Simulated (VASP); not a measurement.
# Y3Ga (Pm-3m) in VASP: single point with PBEsol

Aim: the single point of Y3Ga with PBEsol.

Everything below comes from runs of VASP 6.6.1. Logs are shortened: lines on timing, memory, paths and dates and some standing lists are left out, and cuts for length are marked.

## 1. The cell of the first run

It takes space group Pm-3m (No. 221, cubic). Conventional cell: a = 4.757 Å, b = 4.757 Å, c = 4.757 Å, α = 90.00°, β = 90.00°, γ = 90.00°. Y (site symmetry 4/mmm) has 8 Y at 3.36 Å and 4 Ga at 3.36 Å within 4.4 Å. Ga (site symmetry m-3m) has 12 Y at 3.36 Å within 4.4 Å.

## 2. Single point, PBEsol, collinear spin, zero start

File INCAR:

```
  PREC = Accurate
  ENCUT = 520
  EDIFF = 1E-6
  ISMEAR = -1
  SIGMA = 0.15
  LREAL = F
  LASPH = T
  NELM = 150
  ALGO = Normal
  ISIF = 2
  LWAVE = F
  LCHARG = F
  ISPIN = 2
  MAGMOM = 0 0 0 0
  LORBIT = 11
  LMAXMIX = 4
  GGA = PS
  NBANDS = 35
```

File KPOINTS:

```
regular mesh
0
Gamma
  5 5 5
```

File POSCAR:

```
Y3Ga
1.0
    4.7570770000      0.0000000000      0.0000000000
    0.0000000000      4.7570770000      0.0000000000
    0.0000000000      0.0000000000      4.7570770000
Y Ga
3 1
Direct
    0.5000000000      0.0000000000      0.5000000000
    0.5000000000      0.5000000000      0.0000000000
    0.0000000000      0.5000000000      0.5000000000
    0.0000000000      0.0000000000      0.0000000000
```

Potentials or basis: VASP PAW PBE potentials, release 64 (Y_sv, Ga_d).

Run with:

```sh
$ cat potpaw_PBE.64/Y_sv/POTCAR potpaw_PBE.64/Ga_d/POTCAR > POTCAR
$ mpirun -np 1 vasp_std > vasp.out
```

OUTCAR:

```text
PREC = Accurate
   ENCUT = 520
   EDIFF = 1E-6
   ISMEAR = -1
   LREAL = F
   LASPH = T
   NELM = 150
   ISIF = 2
   ISPIN = 2
   LORBIT = 11
   GGA = PS

 ion  position               nearest neighbor table
   1  0.500  0.000  0.500-   2 3.36   3 3.36   4 3.36   2 3.36   4 3.36   2 3.36   3 3.36   2 3.36
                             3 3.36   4 3.36   4 3.36   3 3.36
   2  0.500  0.500  0.000-   1 3.36   3 3.36   4 3.36   1 3.36   3 3.36   1 3.36   4 3.36   1 3.36
                             3 3.36   4 3.36   3 3.36   4 3.36
   3  0.000  0.500  0.500-   1 3.36   2 3.36   4 3.36   2 3.36   4 3.36   1 3.36   4 3.36   4 3.36
                             1 3.36   2 3.36   2 3.36   1 3.36
   4  0.000  0.000  0.000-   1 3.36   2 3.36   3 3.36   1 3.36   3 3.36   2 3.36   3 3.36   3 3.36
                             1 3.36   2 3.36   1 3.36   2 3.36

  LATTYP: Found a simple cubic cell.
 ALAT       =     4.7570770000

  Lattice vectors:

 A1 = (   4.7570770000,   0.0000000000,   0.0000000000)
 A2 = (   0.0000000000,   4.7570770000,   0.0000000000)
 A3 = (   0.0000000000,   0.0000000000,   4.7570770000)

Analysis of symmetry for initial positions (statically):
=====================================================================
 Subroutine PRICEL returns:
 Original cell was already a primitive cell.

 Routine SETGRP: Setting up the symmetry group for a
 simple cubic supercell.

 Subroutine GETGRP returns: Found 48 space group operations
 (whereof 48 operations were pure point group operations)
 out of a pool of 48 trial point group operations.

The static configuration has the point symmetry O_h .

Analysis of symmetry for dynamics (positions and initial velocities):
=====================================================================
 Subroutine PRICEL returns:
 Original cell was already a primitive cell.

 Routine SETGRP: Setting up the symmetry group for a
 simple cubic supercell.

 Subroutine GETGRP returns: Found 48 space group operations
 (whereof 48 operations were pure point group operations)
 out of a pool of 48 trial point group operations.

The dynamic configuration has the point symmetry O_h .

Analysis of structural, dynamic, and magnetic symmetry:
=====================================================================
 Subroutine PRICEL returns:
 Original cell was already a primitive cell.
[... 123 lines left out ...]
   LHFCALC =     F    Hartree Fock is set to
   AEXX    =    0.0000 exact exchange contribution
   IVDW    =     0    specifies the selected vdW correction
   LEPSILON=     F    determine dielectric tensor
   LRPA    =     F    only Hartree local field effects (RPA)
 spin polarized calculation
  energy-cutoff  :      520.00
  volume of cell :      107.65
 maximum number of plane-waves:      2945
 NGX is ok and might be reduce to    36
   NGX = 17   NGY = 17   NGZ = 17

 number of electron      45.9999998 magnetization       0.0022334

 number of electron      45.9999998 magnetization      -0.0003220

 Free energy of the ion-electron system (eV)
  ---------------------------------------------------
  ext. energy  EPLUGINS =         0.00000000
  ---------------------------------------------------
  free energy    TOTEN  =       -25.00849727 eV

  energy without entropy =      -24.65665244  energy(sigma->0) =      -24.83257485

 E-fermi :   3.7041     XC(G=0): -10.1541

 val. band max:        3.6734438956   @ k =   0.2000   0.2000   0.0000
 cond. band min:       3.7458156628   @ k =   0.4000   0.2000   0.2000
 fundamental gap:      0.0723717673
 Fermi energy:         3.7041474334

 spin component 1

 k-point     1 :       0.0000    0.0000    0.0000
  band No.  band energies     occupation
      1     -38.8229      1.00000
      2     -38.6798      1.00000
      3     -38.6798      1.00000
      4     -19.1455      1.00000
      5     -19.1455      1.00000
      6     -19.1455      1.00000
[... 369 lines left out ...]
     34       7.5910      0.00000
     35       9.3298      0.00000
 Fermi energy:         3.7041474334

 spin component 2

 k-point     1 :       0.0000    0.0000    0.0000
  band No.  band energies     occupation
      1     -38.8228      1.00000
      2     -38.6797      1.00000
      3     -38.6797      1.00000
      4     -19.1455      1.00000
      5     -19.1455      1.00000
      6     -19.1455      1.00000
[... 369 lines left out ...]
     34       7.5909      0.00000
     35       9.3298      0.00000

------------------------ aborting loop because EDIFF is reached ----------------------------------------

  FORCE on cell =-STRESS in cart. coord.  units (eV):
  Direction    XX          YY          ZZ          XY          YZ          ZX
  --------------------------------------------------------------------------------------
  -------------------------------------------------------------------------------------
  Total       -1.7993003     -1.7993003     -1.7993003     -0.0000000      0.0000000     -0.0000000
  in kB      -26.7789588    -26.7789588    -26.7789588     -0.0000000      0.0000000     -0.0000000
  external PRESSURE =     -26.7789588 kB  Pullay stress =       0.0000000 kB

 VOLUME and BASIS-vectors are now :
 -----------------------------------------------------------------------------
  energy-cutoff  :      520.00
  volume of cell :      107.65
      direct lattice vectors                 reciprocal lattice vectors
     4.757077000  0.000000000  0.000000000     0.210213120  0.000000000  0.000000000
     0.000000000  4.757077000  0.000000000     0.000000000  0.210213120  0.000000000
     0.000000000  0.000000000  4.757077000     0.000000000  0.000000000  0.210213120

 POSITION                                       TOTAL-FORCE (eV/Angst)
 -----------------------------------------------------------------------------------
      2.37854      0.00000      2.37854         0.000000      0.000000      0.000000
      2.37854      2.37854      0.00000         0.000000      0.000000      0.000000
      0.00000      2.37854      2.37854         0.000000      0.000000      0.000000
      0.00000      0.00000      0.00000         0.000000      0.000000      0.000000
 -----------------------------------------------------------------------------------
    total drift:                                0.000000      0.000000      0.000000

  FREE ENERGIE OF THE ION-ELECTRON SYSTEM (eV)
  ---------------------------------------------------
  free  energy   TOTEN  =       -25.0084972700 eV

  energy  without entropy=      -24.6566524388  energy(sigma->0) =      -24.83257485

 total charge

# of ion       s       p       d       f       tot
--------------------------------------------------
    1        2.268   6.234   1.041   0.013   9.556
    2        2.268   6.234   1.041   0.013   9.556
    3        2.268   6.234   1.041   0.013   9.556
    4        0.889   0.722   9.921   0.000  11.532
--------------------------------------------------
tot          7.694  19.423  13.044   0.039  40.199

 magnetization (x)

# of ion       s       p       d       f       tot
--------------------------------------------------
    1        0.000  -0.000  -0.000  -0.000  -0.000
    2        0.000  -0.000  -0.000  -0.000  -0.000
    3        0.000  -0.000  -0.000  -0.000  -0.000
    4        0.000   0.000  -0.000   0.000   0.000
--------------------------------------------------
tot          0.000  -0.000  -0.000  -0.000  -0.000
```

OSZICAR:

```text
N       E                     dE             d eps       ncg     rms          rms(c)
DAV:   1     0.332046500464E+03    0.33205E+03   -0.21562E+04  1527   0.155E+03
DAV:   2     0.144107576006E+02   -0.31764E+03   -0.30111E+03  1486   0.419E+02
DAV:   3    -0.216791993015E+02   -0.36090E+02   -0.34406E+02  1972   0.101E+02
DAV:   4    -0.259007926230E+02   -0.42216E+01   -0.41231E+01  1997   0.253E+01
DAV:   5    -0.260711984136E+02   -0.17041E+00   -0.17011E+00  2021   0.540E+00    0.398E+01
DAV:   6    -0.251214424356E+02    0.94976E+00   -0.14941E+00  1575   0.512E+00    0.259E+01
DAV:   7    -0.250467061262E+02    0.74736E-01   -0.17195E+00  2000   0.609E+00    0.284E+00
DAV:   8    -0.250089449433E+02    0.37761E-01   -0.33017E-01  1599   0.260E+00    0.779E-01
DAV:   9    -0.250087152941E+02    0.22965E-03   -0.17353E-02  2080   0.720E-01    0.377E-01
DAV:  10    -0.250085526654E+02    0.16263E-03   -0.10079E-03  1881   0.174E-01    0.206E-01
DAV:  11    -0.250085011166E+02    0.51549E-04   -0.11939E-04  2008   0.628E-02    0.385E-02
DAV:  12    -0.250084977607E+02    0.33559E-05   -0.13135E-05  1817   0.190E-02    0.121E-02
DAV:  13    -0.250084972700E+02    0.49068E-06   -0.14959E-06  1221   0.728E-03
   1 F= -.25008497E+02 E0= -.24832575E+02  d E =-.351845E+00  mag=    -0.0002
```

stdout:

```text
POSCAR found type information on POSCAR Y Ga
 POSCAR found :  2 types and       4 ions
 scaLAPACK will be used
 -----------------------------------------------------------------------------
|                                                                             |
|                                                                             |
|     You enforced a specific xc type in the INCAR file but a different       |
|     I HOPE YOU KNOW WHAT YOU ARE DOING!                                     |
|                                                                             |
 -----------------------------------------------------------------------------

 LDA part: xc-table for (Slater+PW92), standard interpolation
 POSCAR, INCAR and KPOINTS ok, starting setup
 FFT: planning ... GRIDC
 FFT: planning ... GRID_SOFT
 FFT: planning ... GRID
 WAVECAR not read
 entering main loop
```

It took 41 s on 1 thread of Intel Xeon Platinum 8559C (Emerald Rapids), shared host; peak memory 0.27 GiB.

What came out:

* Free energy: -25.0085 eV
* Pressure: -2.7 GPa
* Band gap on the k mesh: zero (filled and empty bands overlap)
* Net moment: 0.00 μB per cell
* Valence electrons inside the program's atomic spheres: Y 9.56; Ga 11.53

Levels at points of the mesh, in eV from the Fermi level:
Spin up:
```tsv
k point	band 19	band 20	band 21	band 22	band 23	band 24	band 25	band 26	band 27	band 28
(0.00, 0.00, 0.00)	-3.00	-0.95	-0.95	-0.54	-0.54	-0.54	0.76	0.76	0.76	3.02
```
Spin down:
| k point | band 21 | band 22 | band 23 | band 24 | band 25 | band 26 |
| --- | --- | --- | --- | --- | --- | --- |
| (0.00, 0.00, 0.00) | -0.95 | -0.54 | -0.54 | -0.54 | 0.76 | 0.76 |

Caveat: the PAW data sets were made with another functional, which shifts forces and pressure a little.
